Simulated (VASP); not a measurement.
# HfZn (Pm-3m) in VASP: notebook

One crystal, HfZn, is run at these levels: PBEsol; tasks: single point.

Program: VASP 6.6.1. These are calculated values, not measurements. Logs are shortened: lines on timing, memory, paths and dates and some standing lists are left out, and cuts for length are marked.

### 1 The crystal as given

Symmetry: Pm-3m, No. 221, cubic system. The conventional cell has a = 3.275 Å, b = 3.275 Å, c = 3.275 Å, α = 90.00°, β = 90.00°, γ = 90.00°. Around Hf (site symmetry m-3m) lie 8 Zn at 2.84 Å. Zn (site symmetry m-3m) is surrounded by 8 Hf at 2.84 Å.

The cell comes from a database or a generator and needn't be the stable form of this composition.

### 2 Single point, PBEsol

The input, INCAR:

```
SYSTEM = HfZn
ALGO = Normal
EDIFF = 1E-7
ENCUT = 520
GGA = PS
ISIF = 2
ISMEAR = 0
LASPH = .True.
LCHARG = .False.
LREAL = .False.
LWAVE = .False.
NBANDS = 18
NELM = 80
PREC = Accurate
SIGMA = 0.1
```

The input, KPOINTS:

```
k-points
0
Gamma
  6 6 6
  0 0 0
```

The input, POSCAR:

```
HfZn
1.0
    3.2751048400      0.0000000000      0.0000000000
    0.0000000000      3.2751048400      0.0000000000
    0.0000000000      0.0000000000      3.2751048400
Hf Zn
1 1
Direct
    0.5000000000      0.5000000000      0.5000000000
    0.0000000000      0.0000000000      0.0000000000
```

Potentials or basis: VASP PAW PBE potentials, release 64 (Hf_pv, Zn).

Run with:

```console
cat potpaw_PBE.64/Hf_pv/POTCAR potpaw_PBE.64/Zn/POTCAR > POTCAR
mpirun -np 1 vasp_std > vasp.out
```

OUTCAR:

```text
SYSTEM = HfZn
   EDIFF = 1E-7
   ENCUT = 520
   GGA = PS
   ISIF = 2
   ISMEAR = 0
   LASPH = .True.
   LREAL = .False.
   NELM = 80
   PREC = Accurate

 ion  position               nearest neighbor table
   1  0.500  0.500  0.500-   2 2.84   2 2.84   2 2.84   2 2.84   2 2.84   2 2.84   2 2.84   2 2.84

   2  0.000  0.000  0.000-   1 2.84   1 2.84   1 2.84   1 2.84   1 2.84   1 2.84   1 2.84   1 2.84

  LATTYP: Found a simple cubic cell.
 ALAT       =     3.2751048400

  Lattice vectors:

 A1 = (   3.2751048400,   0.0000000000,   0.0000000000)
 A2 = (   0.0000000000,   3.2751048400,   0.0000000000)
 A3 = (   0.0000000000,   0.0000000000,   3.2751048400)

Analysis of symmetry for initial positions (statically):
=====================================================================
 Subroutine PRICEL returns:
 Original cell was already a primitive cell.

 Routine SETGRP: Setting up the symmetry group for a
 simple cubic supercell.

 Subroutine GETGRP returns: Found 48 space group operations
 (whereof 48 operations were pure point group operations)
 out of a pool of 48 trial point group operations.

The static configuration has the point symmetry O_h .

Analysis of symmetry for dynamics (positions and initial velocities):
=====================================================================
 Subroutine PRICEL returns:
 Original cell was already a primitive cell.

 Routine SETGRP: Setting up the symmetry group for a
 simple cubic supercell.

 Subroutine GETGRP returns: Found 48 space group operations
 (whereof 48 operations were pure point group operations)
 out of a pool of 48 trial point group operations.

The dynamic configuration has the point symmetry O_h .

 Subroutine INISYM returns: Found 48 space group operations
 (whereof 48 operations are pure point group operations),
 and found     1 'primitive' translations

----------------------------------------------------------------------------------------

                                     Primitive cell

  volume of cell :      35.1298

  direct lattice vectors                    reciprocal lattice vectors
     3.275104840  0.000000000  0.000000000     0.305333737  0.000000000  0.000000000
     0.000000000  3.275104840  0.000000000     0.000000000  0.305333737  0.000000000
     0.000000000  0.000000000  3.275104840     0.000000000  0.000000000  0.305333737

  length of vectors
     3.275104840  3.275104840  3.275104840     0.305333737  0.305333737  0.305333737

[... 74 lines left out ...]
   NELM   =     80;   NELMIN=  2; NELMDL= -5     # of ELM steps
   EDIFF  = 0.1E-06   stopping-criterion for ELM
   LREAL  =      F    real-space projection
   EDIFFG = 0.1E-05   stopping-criterion for IOM
   NSW    =      0    number of steps for IOM
   IBRION =     -1    ionic relax: 0-MD 1-quasi-New 2-CG
   NFREE  =      0    steps in history (QN), initial steepest desc. (CG)
   ISIF   =      2    stress and relaxation
   ISYM   =      2    0-nonsym 1-usesym 2-fastsym
   POTIM  = 0.5000    time-step for ionic-motion
   TEBEG  =    0.0;   TEEND  =   0.0 temperature during run
   PSTRESS=    0.0 pullay stress
   NELECT =      22.0000    total number of electrons
   NUPDOWN=      -1.0000    fix difference up-down
   EMIN   =  10.00;   EMAX   =-10.00  energy-range for DOS
   EFERMI =   0.00;   METHOD = LEGACY
   ISMEAR =     0;   SIGMA  =   0.10  broadening in eV -4-tet -1-fermi 0-gaus
   EFERMI_NEDOS =   21; number of points for ismear=-14 and -15
   IALGO  =     38    algorithm
   IMIX   =      4    mixing-type and parameters
     AMIX     =   0.40;   BMIX     =  1.00
     AMIX_MAG =   1.60;   BMIX_MAG =  1.00
  volume/ion in A,a.u.               =      17.56       118.53
  Fermi-wavevector in a.u.,A,eV,Ry     =   1.400631  2.646810 26.691477  1.961768
  Thomas-Fermi vector in A             =   2.523573
   LORBIT       =      0    0 simple, 1 ext, 2 COOP (PROOUT), +10 PAW based schemes
   GGA     = PS    functional components
   LHFCALC =     F    Hartree Fock is set to
   AEXX    =    0.0000 exact exchange contribution
   IVDW    =     0    specifies the selected vdW correction
   LEPSILON=     F    determine dielectric tensor
   LRPA    =     F    only Hartree local field effects (RPA)
 non-spin polarized calculation
 Gauss-broadening in eV      SIGMA  =   0.10
  energy-cutoff  :      520.00
  volume of cell :       35.13
 maximum number of plane-waves:       968
   NGX = 13   NGY = 13   NGZ = 13

 number of electron      21.9999990 magnetization

 Free energy of the ion-electron system (eV)
  ---------------------------------------------------
  ext. energy  EPLUGINS =         0.00000000
  ---------------------------------------------------
  free energy    TOTEN  =       -12.52021520 eV

  energy without entropy =      -12.51695654  energy(sigma->0) =      -12.51858587

 E-fermi :   4.2228     XC(G=0): -11.8650

 val. band max:        4.1798774376   @ k =   0.5000   0.1667   0.0000
 cond. band min:       4.3327707170   @ k =   0.5000   0.5000   0.1667
 fundamental gap:      0.1528932794
 Fermi energy:         4.2227687128

 k-point     1 :       0.0000    0.0000    0.0000
  band No.  band energies     occupation
      1     -26.2182      2.00000
      2     -26.2182      2.00000
      3     -26.2182      2.00000
      4      -4.6691      2.00000
      5      -3.1972      2.00000
      6      -3.1972      2.00000
[... 397 lines left out ...]
      5      -3.0040      2.00000
      6      -3.0040      2.00000
[... 10 lines left out ...]
     17      10.3756      0.00000
     18      13.4134      0.00000

------------------------ aborting loop because EDIFF is reached ----------------------------------------

  FORCE on cell =-STRESS in cart. coord.  units (eV):
  Direction    XX          YY          ZZ          XY          YZ          ZX
  --------------------------------------------------------------------------------------
  -------------------------------------------------------------------------------------
  Total       -0.5161125     -0.5161125     -0.5161125     -0.0000000      0.0000000     -0.0000000
  in kB      -23.5385324    -23.5385324    -23.5385324     -0.0000000      0.0000000     -0.0000000
  external PRESSURE =     -23.5385324 kB  Pullay stress =       0.0000000 kB

 VOLUME and BASIS-vectors are now :
 -----------------------------------------------------------------------------
  energy-cutoff  :      520.00
  volume of cell :       35.13
      direct lattice vectors                 reciprocal lattice vectors
     3.275104840  0.000000000  0.000000000     0.305333737  0.000000000  0.000000000
     0.000000000  3.275104840  0.000000000     0.000000000  0.305333737  0.000000000
     0.000000000  0.000000000  3.275104840     0.000000000  0.000000000  0.305333737

 POSITION                                       TOTAL-FORCE (eV/Angst)
 -----------------------------------------------------------------------------------
      1.63755      1.63755      1.63755         0.000000      0.000000      0.000000
      0.00000      0.00000      0.00000         0.000000      0.000000      0.000000
 -----------------------------------------------------------------------------------
    total drift:                                0.000000      0.000000     -0.000000

  FREE ENERGIE OF THE ION-ELECTRON SYSTEM (eV)
  ---------------------------------------------------
  free  energy   TOTEN  =       -12.5202151973 eV

  energy  without entropy=      -12.5169565441  energy(sigma->0) =      -12.51858587
```

OSZICAR:

```text
N       E                     dE             d eps       ncg     rms          rms(c)
DAV:   1     0.954132437068E+02    0.95413E+02   -0.12107E+04   720   0.158E+03
DAV:   2    -0.842917591138E+01   -0.10384E+03   -0.10087E+03   770   0.309E+02
DAV:   3    -0.131571673773E+02   -0.47280E+01   -0.46877E+01   858   0.598E+01
DAV:   4    -0.132062491104E+02   -0.49082E-01   -0.49027E-01   840   0.552E+00
DAV:   5    -0.132066183964E+02   -0.36929E-03   -0.36926E-03   840   0.508E-01    0.467E+01
DAV:   6    -0.126400387752E+02    0.56658E+00   -0.15548E+00   874   0.224E+01    0.274E+01
DAV:   7    -0.125737595399E+02    0.66279E-01   -0.90267E-01   884   0.112E+01    0.563E+00
DAV:   8    -0.125252206339E+02    0.48539E-01   -0.18111E-01   862   0.785E+00    0.134E+00
DAV:   9    -0.125203229416E+02    0.48977E-02   -0.38226E-02   766   0.146E+00    0.729E-01
DAV:  10    -0.125202071513E+02    0.11579E-03   -0.11514E-03   820   0.287E-01    0.179E-01
DAV:  11    -0.125202178126E+02   -0.10661E-04   -0.43329E-05   878   0.489E-02    0.777E-02
DAV:  12    -0.125202152200E+02    0.25926E-05   -0.11911E-05   888   0.294E-02    0.755E-03
DAV:  13    -0.125202151973E+02    0.22679E-07   -0.56947E-07   762   0.551E-03
   1 F= -.12520215E+02 E0= -.12518586E+02  d E =-.325865E-02
```

stdout:

```text
POSCAR found type information on POSCAR HfZn
 POSCAR found :  2 types and       2 ions
 scaLAPACK will be used
 -----------------------------------------------------------------------------
|                                                                             |
|                                                                             |
|     You enforced a specific xc type in the INCAR file but a different       |
|     I HOPE YOU KNOW WHAT YOU ARE DOING!                                     |
|                                                                             |
 -----------------------------------------------------------------------------

 LDA part: xc-table for (Slater+PW92), standard interpolation
 POSCAR, INCAR and KPOINTS ok, starting setup
 FFT: planning ... GRIDC
 FFT: planning ... GRID_SOFT
 FFT: planning ... GRID
 WAVECAR not read
 entering main loop
```

Run time: 5.9 s. Hardware: 1 thread of Intel Xeon Platinum 8488C (Sapphire Rapids), shared host; peak memory 0.14 GiB.

What came out:

| Property | Result |
| --- | --- |
| Free energy | -12.5202 eV |
| Pressure | -2.4 GPa |
| Band gap on the k mesh | none (metal or under the smearing width) |

Caveat: the PAW data sets were made with another functional, which shifts forces and pressure a little. Spin-orbit coupling is left out, which matters for the levels of Hf.

### 3 Single point, PBEsol

This run uses another cell than the first one, of 17.26 Å³/atom, 0.983 times its volume.

The input, INCAR:

```
SYSTEM = HfZn
PREC = Accurate ; ENCUT = 520
EDIFF = 1E-6 ; ISMEAR = 0
SIGMA = 0.1 ; LREAL = .False.
LASPH = .True. ; NELM = 100
ALGO = Fast ; ISIF = 2
LWAVE = .False. ; LCHARG = .True.
GGA = PS ; LELF = .True.
LVHAR = .True. ; NBANDS = 18
```

The input, KPOINTS:

```
Automatic mesh
0
Gamma
  12 12 12
  0 0 0
```

The input, POSCAR:

```
HfZn
1.0
    3.2562403523      0.0000000000      0.0000000000
    0.0000000000      3.2562403523      0.0000000000
    0.0000000000      0.0000000000      3.2562403523
Hf Zn
1 1
Direct
    0.5000000000      0.5000000000      0.5000000000
    0.0000000000      0.0000000000      0.0000000000
```

Potentials or basis: VASP PAW PBE potentials, release 64 (Hf_pv, Zn).

Run with:

```console
cat potpaw_PBE.64/Hf_pv/POTCAR potpaw_PBE.64/Zn/POTCAR > POTCAR
mpirun -np 1 vasp_std > vasp.out
```

Wall time 26 s (1 thread of Intel Xeon Platinum 8488C (Sapphire Rapids), shared host); peak memory 0.18 GiB.

Results (log left out):

| Property | Result |
| --- | --- |
| Free energy | -12.5282 eV |
| Pressure | -0.2 GPa |
| Band gap on the k mesh | none (metal or under the smearing width) |

Levels at points of the mesh, in eV from the Fermi level:
```csv
k point,band 8,band 9,band 10,band 11,band 12,band 13,band 14,band 15
"(0.00, 0.00, 0.00)",-7.17,-7.17,-0.84,-0.84,4.34,4.34,4.34,5.58
"(0.50, 0.00, 0.00)",-7.12,-5.20,-4.61,-0.53,0.93,0.93,4.42,5.96
"(0.50, 0.50, 0.00)",-6.92,-4.59,-0.79,-0.65,-0.65,2.59,2.59,6.02
"(0.50, 0.50, 0.50)",-6.91,-2.95,-2.95,-2.95,0.58,5.69,5.69,5.69
```

Caveat: the PAW data sets were made with another functional, which shifts forces and pressure a little. The run has no spin-orbit coupling, so splittings on Hf are missing.
